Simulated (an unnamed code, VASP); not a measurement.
# Te2Pd (Merenskyite): VASP beside the unnamed code

Wanted: the spread between two codes on one cell, functional and k mesh.

Main program and level: unnamed code; plane waves, with VASP 6.6.1 beside it; zone-centre phonons at PBE.

The database entry behind the starting cell has ideal inner coordinates that were not refined, so it need not match the best structure at ambient conditions.

**1. Starting point**

Symmetry: P-3m1, No. 164, trigonal system. Conventional cell: a = 4.097 Å, b = 4.097 Å, c = 5.222 Å, α = 90.00°, β = 90.00°, γ = 120.00°. Nearest to Te lie 3 Pd at 2.73 Å. Nearest to Pd lie 6 Te at 2.73 Å. Farther neighbours and most contacts between anions are not listed.

As a file:

```cif
data_structure
_symmetry_space_group_name_H-M 'P 1'
_symmetry_Int_Tables_number 1
_cell_length_a 4.0970
_cell_length_b 4.0970
_cell_length_c 5.2219
_cell_angle_alpha 90.000
_cell_angle_beta 90.000
_cell_angle_gamma 120.000
_cell_volume 75.91
loop_
_atom_site_label
_atom_site_type_symbol
_atom_site_fract_x
_atom_site_fract_y
_atom_site_fract_z
_atom_site_occupancy
Te1 Te 0.66667 0.33333 0.73785 1
Te2 Te 0.33333 0.66667 0.26215 1
Pd3 Pd 0.00000 0.00000 0.00000 1
```

**2. The unnamed code: zone-centre phonons, PBE**

The unnamed code runs on its default PAW (the set named soft_2) files.

Second derivatives magnify differences that forces hide, and they need a tight electronic threshold.

Input file input.yaml:

```yaml
crystal:
  lattice:
    - [4.0970306049, 0.0, 0.0]
    - [-2.0485153025, 3.548132584, 0.0]
    - [0.0, 0.0, 5.2219476182]
  atoms:
    - { symbol: Te, position: [0.6666666667, 0.3333333333, 0.737853548] }
    - { symbol: Te, position: [0.3333333333, 0.6666666667, 0.262146452] }
    - { symbol: Pd, position: [0.0, 0.0, 0.0] }
hamiltonian:
  xc: pbe
  pseudopotentials: { kind: paw }
kpoints:
  mp_grid: { grid: [10, 10, 8] }
scf:
  occupations: { method: methfessel_paxton, width: 0.15 }
phonons:
  method: dfpt
  qpoints: [[0, 0, 0]]
```

The run is started by

```bash
> dft run input.yaml --threads 4 --pin off --max-ram 9216MiB --backend cpu --events-out ev --progress --plain --runs-dir out
```

Numbers of over 12 decimals in the logs are rounded to 6 here.

The log of the run:

```text
Engine: dft, aarch64-unknown-linux-gnu
Pseudopotentials: kind: paw
Pseudopotential: Te, paw, valence charge 16, recommended cutoff 420 eV (normal), Te.paw
Pseudopotential: Pd, paw, valence charge 18, recommended cutoff 420 eV (normal), Pd.paw
Functional definition: PBE
  parameter kappa = 0.804
  parameter beta = 0.066725
  exchange = pbe_x(kappa = kappa, mu = beta*pi^2/3)
  correlation = pbe_c(beta = beta)
Crystal: 3 atoms, lattice volume = 75.910 Å³
Basis set: ecut = 420 eV, 1433 PW (Γ), exchange–correlation on 60×60×72 points (8 copies of the dense FFT grid, shifted against one another)
Bands: 30, of which v1, the nominal top of the filled ones, is band 25 counted from 1 (24 counted from 0)
Symmetry: 12 space group operations
k-points: 227 of 800 (irreducible under 2 space group operations, time reversal used)
Non-local potential: Te, projectors of the file, l = 0: 2, l = 1: 2, l = 2: 2, l = 3: 2
Non-local potential: Pd, projectors of the file, l = 0: 2, l = 1: 2, l = 2: 2, l = 3: 1
PAW form: soft (Blöchl's): semilocal exchange-correlation on the pseudo side does not see the compensation charge
PAW one-centre angular grid: Te, 590 points (default); XC on 64 Gauss nodes
PAW one-centre angular grid: Pd, 590 points (default); XC on 64 Gauss nodes
Initial density: superposition of atomic densities (neutral atoms: chi_scale 0, normalization atom), corrected by the library's trained network
Initial wavefunctions: pseudopotential atomic-orbital guess
Functional: x = pbe(κ = 0.804, μ = 0.219515), c = pbe(β = 0.066725)
SCF iter   1: F=—  HF=-20933.750914 eV  |F-HF|=—  |Δ(HF+E_count)|=         —  Δρ=2.42e-3  dr2=7.20e-3  ethr=1.77e-3  ⟨swp⟩=6.0  Hψ=28933  notcnv=0
preconditioner: auto → LDOS  [metal: Δε(μ)=0.050 eV  Ē_g=8.604 eV  σ=0.150 eV  W_gap=0.28  n_scr=22 (ndim 8)  ℏωp=20.0 eV  f_vac=0.015  D(μ)=1.51/eV (n_scr^D=8)  β→1.0]
SCF iter   2: F=—  HF=-20933.751539 eV  |F-HF|=—  |Δ(HF+E_count)|=   6.25e-4  S|Δr|=    0.00e0  Δρ=1.08e-3  dr2=8.06e-4  ethr=1.44e-5  ⟨swp⟩=2.0  Hψ=11116  notcnv=0
SCF iter   3: F=—  HF=-20933.751472 eV  |F-HF|=—  |Δ(HF+E_count)|=   6.76e-5  S|Δr|=    0.00e0  Δρ=3.86e-4  dr2=1.05e-4  ethr=1.61e-6  ⟨swp⟩=2.0  Hψ=12139  notcnv=0
SCF iter   4: F=—  HF=-20933.751456 eV  |F-HF|=—  |Δ(HF+E_count)|=   1.58e-5  S|Δr|=    0.00e0  Δρ=5.01e-5  dr2=2.54e-6  ethr=2.10e-7  ⟨swp⟩=2.0  Hψ=8622  notcnv=0
SCF iter   5: F=—  HF=-20933.751457 eV  |F-HF|=—  |Δ(HF+E_count)|=   1.43e-6  S|Δr|=    0.00e0  Δρ=1.94e-5  dr2=3.23e-7  ethr=5.07e-9  ⟨swp⟩=2.0  Hψ=11819  notcnv=0
SCF iter   6: F=—  HF=-20933.751457 eV  |F-HF|=—  |Δ(HF+E_count)|=   2.16e-8  S|Δr|=    0.00e0  Δρ=4.01e-6  dr2=1.11e-8  ethr=6.45e-10  ⟨swp⟩=2.0  Hψ=11503  notcnv=0
SCF iter   7: F=—  HF=-20933.751457 eV  |F-HF|=—  |Δ(HF+E_count)|=   7.64e-9  S|Δr|=    0.00e0  Δρ=1.12e-6  dr2=6.53e-10  ethr=2.21e-11  ⟨swp⟩=2.0  Hψ=9468  notcnv=0
SCF iter   8: F=—  HF=-20933.751457 eV  |F-HF|=—  |Δ(HF+E_count)|=  7.68e-10  S|Δr|=    0.00e0  Δρ=2.61e-7  dr2=5.06e-11  ethr=1.31e-12  ⟨swp⟩=2.0  Hψ=11526  notcnv=0
SCF iter   9: F=-20933.751457 eV  HF=-20933.751457 eV  |F-HF|=7.28e-12  |Δ(HF+E_count)|=  3.27e-11  S|Δr|=    0.00e0  Δρ=4.73e-8  dr2=1.17e-12  ethr=1.00e-12  ⟨swp⟩=7.8  Hψ=31943  notcnv=0
SCF 1 converged in 9 iterations: F = -20933.751457 eV  dr2 = 1.17e-12
  greatest PAW one-centre occupation: 0.999 electrons in one spin orbital (limit 2), on the Pd atom at site 2 (counted from 0), in its partial waves of l = 0
DFPT response loops at Γ: preconditioner auto → Kerker (q_TF=auto, 2.545 Å⁻¹) (partly filled bands, converged f_vac=0.012); β = 1.00, the filter's whole step (`scf.mixing.beta` (0.50) is not read by the response loops under this deck's `scf.mixing.preconditioner`; to damp them name `kerker` or `kerker_dos`, under which they read `scf.mixing.beta`, and type it under 1.00, their step now; both keys bind the ground state too); Broyden in place of MSR1
SCF converged after 9 iterations
Stability not checked: this state was not tested for a lower state beside it, because cold or Methfessel-Paxton smearing, or corrected tetrahedra, fill the levels in a way that the test cannot read (fill_not_monotonic; see scf.lower_state_search)
Free energy (F): -20933.751457 eV
Harris-Foulkes:  -20933.751457 eV  (|F-HF|=7.28e-12)
Internal energy: -20933.750874 eV  (E = F + TS)
E sigma→0 (E₀):  -20933.751311 eV
Entropy (-TS):   -0.000583 eV (-0.194 meV/atom)
Fermi energy:    12.132433 eV
--- Per-component energies (eV) ---
  E_band       = -715.831131
  E_kinetic    = 874.360001
  E_local      = -4879.963809  (includes V_loc(G=0)·N_el)
  E_nonlocal   = -404.073698
  E_hartree    = 2601.730310
  E_xc         = -417.439578
  E_vxc        = -420.212884  (∫ρ·V_xc dr)
  E_paw        = -13074.935095  (= ΣΔE_a)
  E_vpaw       = -1089.401250  (= ΣTr[D̂ρ^β])
  E_aug_tail   = -0.000145  (compensation charges beyond the density's cutoff)
  E_ewald      = -5633.428861
  E_smearing   = -0.000583  (= −TS)
  E_closure    = 0.000000  (closes the sum)
  Σ components = -20933.751457   (vs F -20933.751457, Δ=0.00e0)
--- Band table (eV; the first three rows and the last of 227) ---
  k-point 0: bands = [... 21 lower, 9.9237, 12.0822, 12.0822, 12.8421, 12.8421, 13.9256, 15.3213, 17.1122, ... 1 higher]
  k-point 1: bands = [... 21 lower, 9.9391, 11.8976, 11.8976, 13.0659, 13.0659, 13.5327, 15.4545, 17.3884, ... 1 higher]
  k-point 2: bands = [... 21 lower, 9.9939, 11.6073, 11.6073, 12.6710, 13.4630, 13.4630, 15.8582, 17.8884, ... 1 higher]
  k-point 226: bands = [... 21 lower, 9.1987, 9.5464, 10.1335, 10.8673, 12.5498, 13.0804, 16.6581, 17.7605, ... 1 higher]
--- Phonons (Γ-DFPT): 4 representative perturbations + reference, on 227 of 800 k-points (Σ response iterations 12) ---
  k mesh reduced under 2 symmetry operations, with k and −k counted as one. Each operation leaves every solved perturbation unchanged. A smaller set is not used because it would not reduce the number of displacements times k-points to solve
  ASR residual: 1.618e-4 → 0.000e0 eV/Å²; symmetrization residual: 3.579e-5 eV/Å²
  ASR residual per site (eV/Å²): 1.62e-4 1.62e-4 6.15e-5
  Γ frequencies (cm⁻¹): 0.00 0.00 0.00 63.83 63.83 121.57 165.59 174.81 174.81
  non-analytic LO–TO correction: not included (Born effective charges unavailable; polar crystals: no LO–TO splitting at Γ)
--- Phonons (arbitrary-q DFPT): 1 explicit q-point ---
  q = [0, 0, 0] (of the zone-centre solve; hermiticity 8.12e-6, symmetrization 2.12e-6): -0.00 -0.00 0.00 63.83 63.83 121.57 165.59 174.81 174.81
  sum rule: each row above includes the acoustic sum rule's correction from the zone centre's row sums; it moved no ω² by more than (0.59 cm⁻¹)²
```

It took 52 s on 4 threads of Arm Neoverse V2, shared host; peak memory 1.8 GiB; 3.2 min of CPU time.

(Part 1 of 2 ends here.)

[Lines on the potential files, build, host, timing and source positions are cut from VASP's logs without a mark.]

[Logs are printed without paths, hosts, clocks, repeated set-up lines and the standing remarks that a program may print on its own settings, such as how far it seeks lower states.]

[Hosts, paths, dates, database ids (printed as entryN), source tags and the programs' standing remarks are cut or masked in the printed files.]
